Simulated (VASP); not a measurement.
# YAu (Pm-3m) in VASP: notebook, part 2 of 2

VASP 6.6.1. The steps go on from the part before.

## Step 5: Relaxation of cell and atoms, PBEsol+D3(BJ)

This run uses another cell than the first one, of 22.54 Å³/atom, 1.048 times its volume.

File INCAR:

```
  ALGO = Normal
  EDIFF = 1E-6
  EDIFFG = -0.01
  ENCUT = 600
  GGA = PS
  IBRION = 2
  ISIF = 3
  ISMEAR = 0
  IVDW = 12
  LASPH = T
  LCHARG = F
  LREAL = F
  LWAVE = F
  NELM = 80
  NSW = 60
  PREC = Accurate
  SIGMA = 0.05
```

File KPOINTS:

```
k-points
0
Gamma
  7 7 7
```

File POSCAR:

```
YAu
1.0
    3.5590000000      0.0000000000      0.0000000000
    0.0000000000      3.5590000000      0.0000000000
    0.0000000000      0.0000000000      3.5590000000
Y Au
1 1
Direct
    0.5000000000      0.5000000000      0.5000000000
    0.0000000000      0.0000000000      0.0000000000
```

Potentials or basis: VASP PAW PBE potentials, release 64 (Y_sv, Au).

Launch:

```sh
$ cat potpaw_PBE.64/Y_sv/POTCAR potpaw_PBE.64/Au/POTCAR > POTCAR
$ mpirun -np 1 vasp_std > vasp.out
```

It took 45 s on 1 thread of Intel Xeon Platinum 8259CL at 2.50GHz (Skylake/Cascade Lake), shared host; peak memory 0.19 GiB.

Results (log left out):

| Property | Result |
| --- | --- |
| Free energy | -13.5139 eV |
| Relaxed volume | 21.47 Å³/atom |
| Relaxed cell | a = 3.502 Å, b = 3.502 Å, c = 3.502 Å, α = 90.00°, β = 90.00°, γ = 90.00° |
| Space group after relaxing (to 0.05 Å) | Pm-3m (No. 221) |
| Energy gained by relaxing | 16.2 meV/atom |
| Ionic steps | 3 |
| Pressure after relaxing | 0.0 GPa |
| Band gap on the k mesh | zero (band 11 reaches 7.62 eV, above the bottom of band 12 at 5.11 eV) |
| Dispersion energy per atom | -0.543 eV |

The path:
```csv
step,energy change (eV),largest force (eV/Å),pressure (GPa),volume (Å³)
1,0.0000,0.0000,-4.61,45.08
2,-0.0009,0.0000,5.48,40.98
3,-0.0324,0.0000,-0.04,42.93
```

Final structure:
```cif
data_structure
_symmetry_space_group_name_H-M 'P 1'
_symmetry_Int_Tables_number 1
_cell_length_a 3.5016
_cell_length_b 3.5016
_cell_length_c 3.5016
_cell_angle_alpha 90.000
_cell_angle_beta 90.000
_cell_angle_gamma 90.000
_cell_volume 42.93
loop_
_atom_site_label
_atom_site_type_symbol
_atom_site_fract_x
_atom_site_fract_y
_atom_site_fract_z
_atom_site_occupancy
Y1 Y 0.50000 0.50000 0.50000 1
Au1 Au 0.00000 0.00000 0.00000 1
```

Levels at points of the mesh, in eV from the Fermi level:
```csv
k point,band 9,band 10,band 11,band 12,band 13,band 14
"(0.00, 0.00, 0.00)",-4.57,-4.57,0.98,0.98,4.78,4.78
```

Caveat: the PAW data sets were made with another functional, which shifts forces and pressure a little; spin-orbit coupling is left out, which moves the levels of the heavy elements; pairwise dispersion overbinds metals, which lowers pressure and volume.

## Step 6: Relaxation of cell and atoms, PBEsol

This run uses another cell than the first one, of 22.54 Å³/atom, 1.048 times its volume.

File INCAR:

```
  ALGO = Normal
  EDIFF = 1E-7
  EDIFFG = -0.01
  ENCUT = 600
  GGA = PS
  IBRION = 2
  ISIF = 3
  ISMEAR = 0
  LASPH = True
  LCHARG = False
  LREAL = False
  LWAVE = False
  NELM = 100
  NSW = 60
  PREC = Accurate
  SIGMA = 0.05
```

KPOINTS is that of step 5.

POSCAR is that of step 5.

Potentials or basis: VASP PAW PBE potentials, release 64 (Y_sv, Au).

Launch:

```sh
$ cat potpaw_PBE.64/Y_sv/POTCAR potpaw_PBE.64/Au/POTCAR > POTCAR
$ mpirun -np 1 vasp_std > vasp.out
```

OUTCAR:

```text
EDIFF = 1E-7
   EDIFFG = -0.01
   ENCUT = 600
   GGA = PS
   IBRION = 2
   ISIF = 3
   ISMEAR = 0
   LASPH = True
   LREAL = False
   NELM = 100
   NSW = 60
   PREC = Accurate

 ion  position               nearest neighbor table
   1  0.500  0.500  0.500-   2 3.08   2 3.08   2 3.08   2 3.08   2 3.08   2 3.08   2 3.08   2 3.08

   2  0.000  0.000  0.000-   1 3.08   1 3.08   1 3.08   1 3.08   1 3.08   1 3.08   1 3.08   1 3.08

  LATTYP: Found a simple cubic cell.
 ALAT       =     3.5590000000

  Lattice vectors:

 A1 = (   3.5590000000,   0.0000000000,   0.0000000000)
 A2 = (   0.0000000000,   3.5590000000,   0.0000000000)
 A3 = (   0.0000000000,   0.0000000000,   3.5590000000)

Analysis of symmetry for initial positions (statically):
=====================================================================
 Subroutine PRICEL returns:
 Original cell was already a primitive cell.

 Routine SETGRP: Setting up the symmetry group for a
 simple cubic supercell.

 Subroutine GETGRP returns: Found 48 space group operations
 (whereof 48 operations were pure point group operations)
 out of a pool of 48 trial point group operations.

The static configuration has the point symmetry O_h .

Analysis of symmetry for dynamics (positions and initial velocities):
=====================================================================
 Subroutine PRICEL returns:
 Original cell was already a primitive cell.

 Routine SETGRP: Setting up the symmetry group for a
 simple cubic supercell.

 Subroutine GETGRP returns: Found 48 space group operations
 (whereof 48 operations were pure point group operations)
 out of a pool of 48 trial point group operations.

The dynamic configuration has the point symmetry O_h .

 Subroutine INISYM returns: Found 48 space group operations
 (whereof 48 operations are pure point group operations),
 and found     1 'primitive' translations

----------------------------------------------------------------------------------------

                                     Primitive cell

  volume of cell :      45.0800

  direct lattice vectors                    reciprocal lattice vectors
     3.559000000  0.000000000  0.000000000     0.280977803  0.000000000  0.000000000
     0.000000000  3.559000000  0.000000000     0.000000000  0.280977803  0.000000000
     0.000000000  0.000000000  3.559000000     0.000000000  0.000000000  0.280977803

  length of vectors
     3.559000000  3.559000000  3.559000000     0.280977803  0.280977803  0.280977803

  position of ions in fractional coordinates (direct lattice)
     0.500000000  0.500000000  0.500000000
     0.000000000  0.000000000  0.000000000

  ion indices of the primitive-cell ions
   primitive index   ion index
                 1           1
                 2           2

----------------------------------------------------------------------------------------

 KPOINTS: k-points

Automatic generation of k-mesh.
 Grid dimensions read from file:
 generate k-points for:    7    7    7

 Generating k-lattice:

  Cartesian coordinates                     Fractional coordinates (reciprocal lattice)
     0.040139686  0.000000000  0.000000000     0.142857143  0.000000000  0.000000000
     0.000000000  0.040139686  0.000000000     0.000000000  0.142857143  0.000000000
     0.000000000  0.000000000  0.040139686     0.000000000  0.000000000  0.142857143

  Length of vectors
     0.040139686  0.040139686  0.040139686

  Shift w.r.t. Gamma in fractional coordinates (k-lattice)
     0.000000000  0.000000000  0.000000000

 Subroutine IBZKPT returns following result:
 ===========================================

 Found     20 irreducible k-points:

 Following reciprocal coordinates:
            Coordinates               Weight
  0.000000  0.000000  0.000000      1.000000
  0.142857  0.000000  0.000000      6.000000
  0.285714  0.000000  0.000000      6.000000
  0.428571  0.000000  0.000000      6.000000
  0.142857  0.142857  0.000000     12.000000
  0.285714  0.142857  0.000000     24.000000
[... 12 lines left out ...]
  0.428571  0.428571  0.285714     24.000000
  0.428571  0.428571  0.428571      8.000000
   k-points           NKPTS =     20   k-points in BZ     NKDIM =     20   number of bands    NBANDS=     15
   number of dos      NEDOS =    301   number of ions     NIONS =      2
   total plane-waves  NPLWV =  21952
   dimension x,y,z NGX =    28 NGY =   28 NGZ =   28
   dimension x,y,z NGXF=    56 NGYF=   56 NGZF=   56
   ions per type =               1   1
   NGX,Y,Z   is equivalent  to a cutoff of  13.08, 13.08, 13.08 a.u.
   NGXF,Y,Z  is equivalent  to a cutoff of  26.16, 26.16, 26.16 a.u.
 SYSTEM =  unknown system
   PREC   = accura    normal or accurate (medium, high low for compatibility)
   ISTART =      0    job   : 0-new  1-cont  2-samecut
   ICHARG =      2    charge: 1-file 2-atom 10-const
   ISPIN  =      1    spin polarized calculation?
   LNONCOLLINEAR =      F non collinear calculations
   LSORBIT =      F    spin-orbit coupling
   LASPH  =      T    aspherical Exc in radial PAW
   ENCUT  =  600.0 eV  44.10 Ry    6.64 a.u.   7.11  7.11  7.11*2*pi/ulx,y,z
   NELM   =    100;   NELMIN=  2; NELMDL= -5     # of ELM steps
   EDIFF  = 0.1E-06   stopping-criterion for ELM
   LREAL  =      F    real-space projection
   EDIFFG = -.1E-01   stopping-criterion for IOM
   NSW    =     60    number of steps for IOM
   IBRION =      2    ionic relax: 0-MD 1-quasi-New 2-CG
   NFREE  =      1    steps in history (QN), initial steepest desc. (CG)
   ISIF   =      3    stress and relaxation
   ISYM   =      2    0-nonsym 1-usesym 2-fastsym
   POTIM  = 0.5000    time-step for ionic-motion
   TEBEG  =    0.0;   TEEND  =   0.0 temperature during run
   PSTRESS=    0.0 pullay stress
   NELECT =      22.0000    total number of electrons
   NUPDOWN=      -1.0000    fix difference up-down
   EMIN   =  10.00;   EMAX   =-10.00  energy-range for DOS
   EFERMI =   0.00;   METHOD = LEGACY
   ISMEAR =     0;   SIGMA  =   0.05  broadening in eV -4-tet -1-fermi 0-gaus
   EFERMI_NEDOS =   21; number of points for ismear=-14 and -15
   IALGO  =     38    algorithm
   IMIX   =      4    mixing-type and parameters
     AMIX     =   0.40;   BMIX     =  1.00
     AMIX_MAG =   1.60;   BMIX_MAG =  1.00
  volume/ion in A,a.u.               =      22.54       152.11
  Fermi-wavevector in a.u.,A,eV,Ry     =   1.288905  2.435678 22.603050  1.661277
  Thomas-Fermi vector in A             =   2.420831
   LORBIT       =      0    0 simple, 1 ext, 2 COOP (PROOUT), +10 PAW based schemes
   GGA     = PS    functional components
   LHFCALC =     F    Hartree Fock is set to
   AEXX    =    0.0000 exact exchange contribution
   IVDW    =     0    specifies the selected vdW correction
   LEPSILON=     F    determine dielectric tensor
   LRPA    =     F    only Hartree local field effects (RPA)
 conjugate gradient relaxation of ions
 non-spin polarized calculation
 Gauss-broadening in eV      SIGMA  =   0.05
  energy-cutoff  :      600.00
  volume of cell :       45.08
 maximum number of plane-waves:      1514
   NGX = 15   NGY = 15   NGZ = 15

--------------------------------------- Ionic step        1  -------------------------------------------

 number of electron      22.0000001 magnetization

 Free energy of the ion-electron system (eV)
  ---------------------------------------------------
  ext. energy  EPLUGINS =         0.00000000
  ---------------------------------------------------
  free energy    TOTEN  =       -12.44953982 eV

  energy without entropy =      -12.44834150  energy(sigma->0) =      -12.44894066

------------------------ aborting loop because EDIFF is reached ----------------------------------------

  FORCE on cell =-STRESS in cart. coord.  units (eV):
  Direction    XX          YY          ZZ          XY          YZ          ZX
  --------------------------------------------------------------------------------------
  -------------------------------------------------------------------------------------
  Total       -0.2286115     -0.2286115     -0.2286115     -0.0000000      0.0000000     -0.0000000
  in kB       -8.1250236     -8.1250236     -8.1250236     -0.0000000      0.0000000     -0.0000000
  external PRESSURE =      -8.1250236 kB  Pullay stress =       0.0000000 kB
[... 57 lines left out ...]
  energy  without entropy=      -12.4484639290  energy(sigma->0) =      -12.44906978

--------------------------------------- Ionic step        3  -------------------------------------------

 number of electron      22.0000003 magnetization

 Free energy of the ion-electron system (eV)
  ---------------------------------------------------
  ext. energy  EPLUGINS =         0.00000000
  ---------------------------------------------------
  free energy    TOTEN  =       -12.45052607 eV

  energy without entropy =      -12.44930432  energy(sigma->0) =      -12.44991519

 E-fermi :   6.2564     XC(G=0): -11.2612

 val. band max:        6.1732340337   @ k =   0.4286   0.4286   0.0000
 cond. band min:       6.2991129964   @ k =   0.4286   0.0000   0.0000
 fundamental gap:      0.1258789627
 Fermi energy:         6.2563972940

 k-point     1 :       0.0000    0.0000    0.0000
  band No.  band energies     occupation
      1     -36.6114      2.00000
      2     -16.4770      2.00000
      3     -16.4770      2.00000
      4     -16.4770      2.00000
      5      -1.3704      2.00000
      6       0.5564      2.00000
      7       0.5564      2.00000
      8       1.8152      2.00000
      9       1.8152      2.00000
     10       1.8152      2.00000
     11       7.1959      0.00000
     12       7.1959      0.00000
     13      10.8300      0.00000
     14      10.8300      0.00000
     15      10.8300      0.00000
[... 369 lines left out ...]
  FREE ENERGIE OF THE ION-ELECTRON SYSTEM (eV)
  ---------------------------------------------------
  free  energy   TOTEN  =       -12.4505260693 eV

  energy  without entropy=      -12.4493043157  energy(sigma->0) =      -12.44991519

 reached required accuracy - stopping structural energy minimisation
```

OSZICAR:

```text
N       E                     dE             d eps       ncg     rms          rms(c)
DAV:   1     0.109873753311E+03    0.10987E+03   -0.12475E+04   608   0.158E+03
DAV:   2    -0.876992560124E+01   -0.11864E+03   -0.11569E+03   748   0.313E+02
DAV:   3    -0.132248350579E+02   -0.44549E+01   -0.44140E+01   928   0.471E+01
[... 30 lines left out ...]
DAV:   5    -0.124504737402E+02   -0.11266E-03   -0.17123E-04   733   0.947E-02    0.571E-02
DAV:   6    -0.124505191108E+02   -0.45371E-04   -0.13393E-04   936   0.409E-02    0.198E-02
DAV:   7    -0.124505261374E+02   -0.70266E-05   -0.11459E-05   792   0.242E-02    0.601E-03
DAV:   8    -0.124505261026E+02    0.34811E-07   -0.27280E-06   972   0.857E-03    0.223E-03
DAV:   9    -0.124505260693E+02    0.33287E-07   -0.56796E-08   363   0.174E-03
   3 F= -.12450526E+02 E0= -.12449915E+02  d E =-.986249E-03
```

Run time: 45 s. Hardware: 1 thread of Intel Xeon Platinum 8259CL at 2.50GHz (Skylake/Cascade Lake), shared host; peak memory 0.18 GiB.

What came out:

```
Free energy                            : -12.4505 eV
Relaxed volume                         : 22.35 Å³/atom
Relaxed cell                           : a = 3.549 Å, b = 3.549 Å, c = 3.549 Å, α = 90.00°, β = 90.00°, γ = 90.00°
Space group after relaxing (to 0.05 Å) : Pm-3m (No. 221)
Energy gained by relaxing              : 0.5 meV/atom
Ionic steps                            : 3
Pressure after relaxing                : 0.0 GPa
Band gap on the k mesh                 : zero (band 11 reaches 7.20 eV, above the bottom of band 12 at 4.83 eV)
```

The path:
```
step  energy change (eV)  largest force (eV/Å)  pressure (GPa)  volume (Å³)
   1              0.0000                0.0000           -0.81        45.08
   2             -0.0001                0.0000            0.77        44.34
   3             -0.0010                0.0000            0.00        44.69
```

Final structure:
```yaml
crystal:
  lattice:
    - [3.54880, 0.00000, 0.00000]
    - [0.00000, 3.54880, 0.00000]
    - [0.00000, 0.00000, 3.54880]
  atoms:
    - { symbol: Y, position: [0.50000, 0.50000, 0.50000] }
    - { symbol: Au, position: [0.00000, 0.00000, 0.00000] }
```

Levels at points of the mesh, in eV from the Fermi level:
```
           k point  band 8  band 9  band 10  band 11  band 12  band 13  band 14  band 15
(0.00, 0.00, 0.00)   -4.44   -4.44    -4.44     0.94     0.94     4.57     4.57     4.57
```

Caveat: the PAW data sets were made with another functional, which shifts forces and pressure a little; spin-orbit coupling is left out, which moves the levels of the heavy elements.

## Step 7: Relaxation of cell and atoms, LDA

This run uses another cell than the first one, of 22.54 Å³/atom, 1.048 times its volume.

File INCAR:

```
PREC = Accurate
ENCUT = 600
EDIFF = 1E-6
ISMEAR = 0
SIGMA = 0.05
LREAL = False
LASPH = True
NELM = 60
ALGO = Normal
ISIF = 3
LWAVE = False
LCHARG = False
IBRION = 2
NSW = 60
EDIFFG = -0.01
```

File KPOINTS:

```
Automatic mesh
0
Gamma
  7 7 7
```

POSCAR is that of step 6.

Potentials or basis: VASP PAW LDA potentials, release 64 (Y_sv, Au).

Launch:

```sh
$ cat potpaw_LDA.64/Y_sv/POTCAR potpaw_LDA.64/Au/POTCAR > POTCAR
$ mpirun -np 1 vasp_std > vasp.out
```

Run time: 37 s. Hardware: 1 thread of Intel Xeon Platinum 8259CL at 2.50GHz (Skylake/Cascade Lake), shared host; peak memory 0.17 GiB.

It converged, with:

| Quantity | Value |
| --- | --- |
| Free energy | -13.1198 eV |
| Relaxed volume | 21.74 Å³/atom |
| Relaxed cell | a = 3.516 Å, b = 3.516 Å, c = 3.516 Å, α = 90.00°, β = 90.00°, γ = 90.00° |
| Space group after relaxing (to 0.05 Å) | Pm-3m (No. 221) |
| Energy gained by relaxing | 8.9 meV/atom |
| Ionic steps | 3 |
| Pressure after relaxing | 0.0 GPa |
| Band gap on the k mesh | zero (band 11 reaches 7.43 eV, above the bottom of band 12 at 4.99 eV) |

The path:
| step | energy change (eV) | largest force (eV/Å) | pressure (GPa) | volume (Å³) |
| --- | --- | --- | --- | --- |
| 1 | 0.0000 | 0.0000 | -3.42 | 45.08 |
| 2 | -0.0012 | 0.0000 | 3.82 | 42.02 |
| 3 | -0.0178 | 0.0000 | -0.02 | 43.47 |

Final structure:
```
CELL_PARAMETERS angstrom
3.51624 0.00000 0.00000
0.00000 3.51624 0.00000
0.00000 0.00000 3.51624
ATOMIC_POSITIONS crystal
Y 0.50000 0.50000 0.50000
Au 0.00000 0.00000 0.00000
```

Levels at points of the mesh, in eV from the Fermi level:
```
           k point  band 9  band 10  band 11  band 12  band 13  band 14
(0.00, 0.00, 0.00)   -4.56    -4.56     0.94     0.94     4.68     4.68
```

Caveat: spin-orbit coupling is left out, which moves the levels of the heavy elements.

## Step 8: Overview

| task | level | potentials or basis | cell | cutoff (eV) | gap on the mesh (eV) | pressure (GPa) | relaxed volume (Å³/atom) |
| --- | --- | --- | --- | --- | --- | --- | --- |
| single point | PBEsol+D3(BJ) | VASP PAW PBE potentials, release 64 (Y_sv, Au) | a = 3.504 Å, 2 atoms | 520 | none | -0.3 | - |
| single point | PBEsol | VASP PAW PBE potentials, release 64 (Y_sv, Au) | a = 3.551 Å, 2 atoms | 520 | none | -0.2 | - |
| single point | LDA | VASP PAW LDA potentials, release 64 (Y_sv, Au) | a = 3.515 Å, 2 atoms | 520 | none | 0.1 | - |
| relaxation of cell and atoms | PBEsol+D3(BJ) | VASP PAW PBE potentials, release 64 (Y_sv, Au) | relaxed from a = 3.559 Å, 2 atoms | 600 | none | 0.0 | 21.47 |
| relaxation of cell and atoms | PBEsol | VASP PAW PBE potentials, release 64 (Y_sv, Au) | relaxed from a = 3.559 Å, 2 atoms | 600 | none | 0.0 | 22.35 |
| relaxation of cell and atoms | LDA | VASP PAW LDA potentials, release 64 (Y_sv, Au) | relaxed from a = 3.559 Å, 2 atoms | 600 | none | 0.0 | 21.74 |

Alike in all rows: no spin polarisation; k mesh 7 × 7 × 7; smearing gaussian 0.05 eV.

Caveats: spin-orbit coupling is left out, which moves the levels of the heavy elements; the PAW data sets were made with another functional, which shifts forces and pressure a little (some runs); pairwise dispersion overbinds metals, which lowers pressure and volume (some runs).

Total energies depend on the potentials used, so only differences within one code and one set of settings carry meaning.
